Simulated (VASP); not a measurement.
# CsK3 (Pm-3m) in VASP: single point with r2SCAN

Aim: the single point of CsK3 with r2SCAN.

Everything below comes from runs of VASP 6.6.1. Logs are shortened: lines on timing, memory, paths and dates and some standing lists are left out, and cuts for length are marked.

## (1) The cell of the first run

The structure is cubic, space group Pm-3m (No. 221). Conventional cell: a = 6.883 Å, b = 6.883 Å, c = 6.883 Å, α = 90.00°, β = 90.00°, γ = 90.00°.

## (2) Single point, r2SCAN (strained)

File POSCAR:

```
CsK3
1.0
    6.8833379920      0.0000000000      0.0000000000
    0.0000000000      6.8833379920      0.0000000000
    0.0000000000      0.0000000000      6.8833379920
K Cs
3 1
Direct
    0.0000000000      0.5000000000      0.5000000000
    0.5000000000      0.0000000000      0.5000000000
    0.5000000000      0.5000000000      0.0000000000
    0.0000000000      0.0000000000      0.0000000000
```

File INCAR.step1:

```
SYSTEM = CsK3
ALGO = Normal ; EDIFF = 1E-4
ENCUT = 520 ; GGA = PE
ISMEAR = 0 ; LASPH = .TRUE.
LCHARG = .FALSE. ; LREAL = .FALSE.
LWAVE = .TRUE. ; NBANDS = 26
NELM = 100 ; PREC = Accurate
SIGMA = 0.1
```

File INCAR.step2:

```
SYSTEM = CsK3
ALGO = Normal ; EDIFF = 1E-6
ENCUT = 520 ; ISIF = 2
ISMEAR = 0 ; ISTART = 1
LASPH = .TRUE. ; LCHARG = .FALSE.
LMIXTAU = .TRUE. ; LREAL = .FALSE.
LWAVE = .FALSE. ; METAGGA = R2SCAN
NBANDS = 26 ; NELM = 100
PREC = Accurate ; SIGMA = 0.1
```

File KPOINTS:

```
k-points
0
G
  6 6 6
  0 0 0
```

Potentials or basis: VASP PAW PBE potentials, release 64 (K_sv, Cs_sv).

The run is started by

```console
> cat potpaw_PBE.64/K_sv/POTCAR potpaw_PBE.64/Cs_sv/POTCAR > POTCAR
> cp INCAR.step1 INCAR
> mpirun -np 1 vasp_std > vasp.out
> cp INCAR.step2 INCAR
> mpirun -np 1 vasp_std > vasp.out
```

OUTCAR:

```text
SYSTEM = CsK3
   EDIFF = 1E-6
   ENCUT = 520
   ISIF = 2
   ISMEAR = 0
   ISTART = 1
   LASPH = .TRUE.
   LREAL = .FALSE.
   METAGGA = R2SCAN
   NELM = 100
   PREC = Accurate

 ion  position               nearest neighbor table
   1  0.000  0.500  0.500-
   2  0.500  0.000  0.500-
   3  0.500  0.500  0.000-
   4  0.000  0.000  0.000-

  LATTYP: Found a simple cubic cell.
 ALAT       =     6.8833379920

  Lattice vectors:

 A1 = (   6.8833379920,   0.0000000000,   0.0000000000)
 A2 = (   0.0000000000,   6.8833379920,   0.0000000000)
 A3 = (   0.0000000000,   0.0000000000,   6.8833379920)

Analysis of symmetry for initial positions (statically):
=====================================================================
 Subroutine PRICEL returns:
 Original cell was already a primitive cell.

 Routine SETGRP: Setting up the symmetry group for a
 simple cubic supercell.

 Subroutine GETGRP returns: Found 48 space group operations
 (whereof 48 operations were pure point group operations)
 out of a pool of 48 trial point group operations.

The static configuration has the point symmetry O_h .

Analysis of symmetry for dynamics (positions and initial velocities):
=====================================================================
 Subroutine PRICEL returns:
 Original cell was already a primitive cell.

 Routine SETGRP: Setting up the symmetry group for a
 simple cubic supercell.

 Subroutine GETGRP returns: Found 48 space group operations
 (whereof 48 operations were pure point group operations)
 out of a pool of 48 trial point group operations.

The dynamic configuration has the point symmetry O_h .

 Subroutine INISYM returns: Found 48 space group operations
 (whereof 48 operations are pure point group operations),
 and found     1 'primitive' translations

----------------------------------------------------------------------------------------

                                     Primitive cell

  volume of cell :     326.1349

  direct lattice vectors                    reciprocal lattice vectors
     6.883337992  0.000000000  0.000000000     0.145278352  0.000000000  0.000000000
     0.000000000  6.883337992  0.000000000     0.000000000  0.145278352  0.000000000
     0.000000000  0.000000000  6.883337992     0.000000000  0.000000000  0.145278352

  length of vectors
     6.883337992  6.883337992  6.883337992     0.145278352  0.145278352  0.145278352

  position of ions in fractional coordinates (direct lattice)
     0.000000000  0.500000000  0.500000000
     0.500000000  0.000000000  0.500000000
     0.500000000  0.500000000  0.000000000
     0.000000000  0.000000000  0.000000000

  ion indices of the primitive-cell ions
   primitive index   ion index
                 1           1
                 2           2
                 3           3
                 4           4

----------------------------------------------------------------------------------------

 KPOINTS: k-points

Automatic generation of k-mesh.
 Grid dimensions read from file:
 generate k-points for:    6    6    6

 Generating k-lattice:

  Cartesian coordinates                     Fractional coordinates (reciprocal lattice)
     0.024213059  0.000000000  0.000000000     0.166666667  0.000000000  0.000000000
     0.000000000  0.024213059  0.000000000     0.000000000  0.166666667  0.000000000
     0.000000000  0.000000000  0.024213059     0.000000000  0.000000000  0.166666667

  Length of vectors
     0.024213059  0.024213059  0.024213059

  Shift w.r.t. Gamma in fractional coordinates (k-lattice)
     0.000000000  0.000000000  0.000000000

 Subroutine IBZKPT returns following result:
 ===========================================

 Found     20 irreducible k-points:

 Following reciprocal coordinates:
            Coordinates               Weight
  0.000000  0.000000  0.000000      1.000000
  0.166667  0.000000  0.000000      6.000000
  0.333333  0.000000  0.000000      6.000000
  0.500000  0.000000  0.000000      3.000000
  0.166667  0.166667  0.000000     12.000000
  0.333333  0.166667  0.000000     24.000000
[... 12 lines left out ...]
  0.500000  0.500000  0.333333      6.000000
  0.500000  0.500000  0.500000      1.000000
   k-points           NKPTS =     20   k-points in BZ     NKDIM =     20   number of bands    NBANDS=     26
   number of dos      NEDOS =    301   number of ions     NIONS =      4
   total plane-waves  NPLWV = 157464
   dimension x,y,z NGX =    54 NGY =   54 NGZ =   54
   dimension x,y,z NGXF=   108 NGYF=  108 NGZF=  108
   ions per type =               3   1
   NGX,Y,Z   is equivalent  to a cutoff of  13.04, 13.04, 13.04 a.u.
   NGXF,Y,Z  is equivalent  to a cutoff of  26.08, 26.08, 26.08 a.u.
 SYSTEM =  CsK3
   PREC   = accura    normal or accurate (medium, high low for compatibility)
   ISTART =      1    job   : 0-new  1-cont  2-samecut
   ICHARG =      0    charge: 1-file 2-atom 10-const
   ISPIN  =      1    spin polarized calculation?
   LNONCOLLINEAR =      F non collinear calculations
   LSORBIT =      F    spin-orbit coupling
   LASPH  =      T    aspherical Exc in radial PAW
   ENCUT  =  520.0 eV  38.22 Ry    6.18 a.u.  12.80 12.80 12.80*2*pi/ulx,y,z
   NELM   =    100;   NELMIN=  2; NELMDL=  0     # of ELM steps
   EDIFF  = 0.1E-05   stopping-criterion for ELM
   LREAL  =      F    real-space projection
   EDIFFG = 0.1E-04   stopping-criterion for IOM
   NSW    =      0    number of steps for IOM
   IBRION =     -1    ionic relax: 0-MD 1-quasi-New 2-CG
   NFREE  =      0    steps in history (QN), initial steepest desc. (CG)
   ISIF   =      2    stress and relaxation
   ISYM   =      2    0-nonsym 1-usesym 2-fastsym
   POTIM  = 0.5000    time-step for ionic-motion
   TEBEG  =    0.0;   TEEND  =   0.0 temperature during run
   PSTRESS=    0.0 pullay stress
   NELECT =      36.0000    total number of electrons
   NUPDOWN=      -1.0000    fix difference up-down
   EMIN   =  10.00;   EMAX   =-10.00  energy-range for DOS
   EFERMI =   0.00;   METHOD = LEGACY
   ISMEAR =     0;   SIGMA  =   0.10  broadening in eV -4-tet -1-fermi 0-gaus
   EFERMI_NEDOS =   21; number of points for ismear=-14 and -15
   IALGO  =     38    algorithm
   IMIX   =      4    mixing-type and parameters
     AMIX     =   0.40;   BMIX     =  1.00
     AMIX_MAG =   1.60;   BMIX_MAG =  1.00
  volume/ion in A,a.u.               =      81.53       550.22
  Fermi-wavevector in a.u.,A,eV,Ry     =   0.785314  1.484028  8.390955  0.616718
  Thomas-Fermi vector in A             =   1.889625
   LORBIT       =      0    0 simple, 1 ext, 2 COOP (PROOUT), +10 PAW based schemes
   METAGGA = R2SCAN    functional components
   LHFCALC =     F    Hartree Fock is set to
   AEXX    =    0.0000 exact exchange contribution
   IVDW    =     0    specifies the selected vdW correction
   LEPSILON=     F    determine dielectric tensor
   LRPA    =     F    only Hartree local field effects (RPA)
 non-spin polarized calculation
 Gauss-broadening in eV      SIGMA  =   0.10
  energy-cutoff  :      520.00
  volume of cell :      326.13
 maximum number of plane-waves:      8836
 NGX is ok and might be reduce to    54
   NGX = 25   NGY = 25   NGZ = 25

 number of electron      36.0000008 magnetization

 Free energy of the ion-electron system (eV)
  ---------------------------------------------------
  ext. energy  EPLUGINS =         0.00000000
  ---------------------------------------------------
  free energy    TOTEN  =       -42.99399811 eV

  energy without entropy =      -42.97718857  energy(sigma->0) =      -42.98559334

 E-fermi :   0.1682     XC(G=0):  -5.8961

 val. band max:        0.1491051701   @ k =   0.3333   0.3333   0.1667
 cond. band min:       0.1757854598   @ k =   0.5000   0.5000   0.3333
 fundamental gap:      0.0266802896
 Fermi energy:         0.1681599090

 k-point     1 :       0.0000    0.0000    0.0000
  band No.  band energies     occupation
      1     -33.5298      2.00000
      2     -33.5274      2.00000
      3     -33.5274      2.00000
      4     -24.3823      2.00000
      5     -16.2501      2.00000
      6     -16.2501      2.00000
[... 18 lines left out ...]
     25       2.2163      0.00000
     26       2.2163      0.00000

 k-point     2 :       0.1667    0.0000    0.0000
  band No.  band energies     occupation
      1     -33.5297      2.00000
      2     -33.5276      2.00000
      3     -33.5274      2.00000
      4     -24.3823      2.00000
      5     -16.2490      2.00000
      6     -16.2490      2.00000
[... 18 lines left out ...]
     25       2.2183      0.00000
     26       2.2900      0.00000

 k-point     3 :       0.3333    0.0000    0.0000
  band No.  band energies     occupation
      1     -33.5293      2.00000
      2     -33.5279      2.00000
      3     -33.5274      2.00000
      4     -24.3823      2.00000
      5     -16.2464      2.00000
      6     -16.2464      2.00000
[... 18 lines left out ...]
     25       2.4927      0.00000
     26       2.9013      0.00000

 k-point     4 :       0.5000    0.0000    0.0000
  band No.  band energies     occupation
      1     -33.5290      2.00000
      2     -33.5282      2.00000
      3     -33.5274      2.00000
      4     -24.3823      2.00000
      5     -16.2444      2.00000
      6     -16.2444      2.00000
[... 18 lines left out ...]
     25       2.6688      0.00000
     26       3.1632      0.00000

 k-point     5 :       0.1667    0.1667    0.0000
  band No.  band energies     occupation
      1     -33.5296      2.00000
      2     -33.5276      2.00000
      3     -33.5275      2.00000
      4     -24.3823      2.00000
      5     -16.2498      2.00000
      6     -16.2480      2.00000
[... 18 lines left out ...]
     25       2.4130      0.00000
     26       2.4546      0.00000

 k-point     6 :       0.3333    0.1667    0.0000
  band No.  band energies     occupation
      1     -33.5292      2.00000
      2     -33.5279      2.00000
      3     -33.5275      2.00000
      4     -24.3823      2.00000
      5     -16.2489      2.00000
      6     -16.2454      2.00000
[... 311 lines left out ...]
 k-point    17 :       0.3333    0.3333    0.3333
  band No.  band energies     occupation
      1     -33.5286      2.00000
      2     -33.5280      2.00000
      3     -33.5280      2.00000
      4     -24.3822      2.00000
      5     -16.2526      2.00000
      6     -16.2510      2.00000
[... 18 lines left out ...]
     25       3.1888      0.00000
     26       3.1888      0.00000

 k-point    18 :       0.5000    0.3333    0.3333
  band No.  band energies     occupation
      1     -33.5284      2.00000
      2     -33.5282      2.00000
      3     -33.5280      2.00000
      4     -24.3821      2.00000
      5     -16.2531      2.00000
      6     -16.2526      2.00000
[... 18 lines left out ...]
     25       3.2822      0.00000
     26       3.4786      0.00000

 k-point    19 :       0.5000    0.5000    0.3333
  band No.  band energies     occupation
      1     -33.5282      2.00000
      2     -33.5282      2.00000
      3     -33.5282      2.00000
      4     -24.3821      2.00000
      5     -16.2548      2.00000
      6     -16.2529      2.00000
[... 18 lines left out ...]
     25       3.4445      0.00000
     26       3.5751      0.00000

 k-point    20 :       0.5000    0.5000    0.5000
  band No.  band energies     occupation
      1     -33.5282      2.00000
      2     -33.5282      2.00000
      3     -33.5282      2.00000
      4     -24.3821      2.00000
      5     -16.2548      2.00000
      6     -16.2548      2.00000
[... 18 lines left out ...]
     25       3.5338      0.00000
     26       3.5338      0.00000

------------------------ aborting loop because EDIFF is reached ----------------------------------------

  FORCE on cell =-STRESS in cart. coord.  units (eV):
  Direction    XX          YY          ZZ          XY          YZ          ZX
  --------------------------------------------------------------------------------------
  -------------------------------------------------------------------------------------
  Total        0.4429125      0.4429125      0.4429125     -0.0000000     -0.0000000      0.0000000
  in kB        2.1758616      2.1758616      2.1758616     -0.0000000     -0.0000000      0.0000000
  external PRESSURE =       2.1758616 kB  Pullay stress =       0.0000000 kB

 VOLUME and BASIS-vectors are now :
 -----------------------------------------------------------------------------
  energy-cutoff  :      520.00
  volume of cell :      326.13
      direct lattice vectors                 reciprocal lattice vectors
     6.883337992  0.000000000  0.000000000     0.145278352  0.000000000  0.000000000
     0.000000000  6.883337992  0.000000000     0.000000000  0.145278352  0.000000000
     0.000000000  0.000000000  6.883337992     0.000000000  0.000000000  0.145278352

 POSITION                                       TOTAL-FORCE (eV/Angst)
 -----------------------------------------------------------------------------------
      0.00000      3.44167      3.44167         0.000000      0.000000      0.000000
      3.44167      0.00000      3.44167         0.000000      0.000000      0.000000
      3.44167      3.44167      0.00000         0.000000      0.000000      0.000000
      0.00000      0.00000      0.00000         0.000000      0.000000      0.000000
 -----------------------------------------------------------------------------------
    total drift:                                0.000000      0.000000      0.000000

  FREE ENERGIE OF THE ION-ELECTRON SYSTEM (eV)
  ---------------------------------------------------
  free  energy   TOTEN  =       -42.9939981098 eV

  energy  without entropy=      -42.9771885748  energy(sigma->0) =      -42.98559334
```

It took 12 min on 1 thread of AMD EPYC 7R13 (Zen 3), shared host; peak memory 0.47 GiB.

What came out:

| Item | Value |
| --- | --- |
| Free energy | -42.9940 eV |
| Pressure | 0.2 GPa |
| Band gap on the k mesh | zero (bands 18 and 19 overlap by 0.77 eV) |

Levels at points of the mesh, in eV from the Fermi level:
| k point | band 14 | band 15 | band 16 | band 17 | band 18 | band 19 | band 20 | band 21 | band 22 | band 23 |
| --- | --- | --- | --- | --- | --- | --- | --- | --- | --- | --- |
| (0.00, 0.00, 0.00) | -11.00 | -11.00 | -11.00 | -2.14 | 0.55 | 0.55 | 1.24 | 1.49 | 1.49 | 1.49 |
| (0.50, 0.00, 0.00) | -11.01 | -11.00 | -11.00 | -1.16 | -1.16 | 0.94 | 1.37 | 1.37 | 1.60 | 2.04 |
| (0.50, 0.50, 0.00) | -11.00 | -11.00 | -11.00 | -0.50 | -0.23 | -0.23 | -0.20 | 1.75 | 1.75 | 2.16 |
| (0.50, 0.50, 0.50) | -11.00 | -11.00 | -11.00 | 0.16 | 0.16 | 0.16 | 0.42 | 0.68 | 0.68 | 0.68 |

Caveat: the cell differs from its parent crystal (strained); the PAW data sets were made with another functional, which shifts forces and pressure a little; spin-orbit coupling is left out, which moves the levels of the heavy elements.
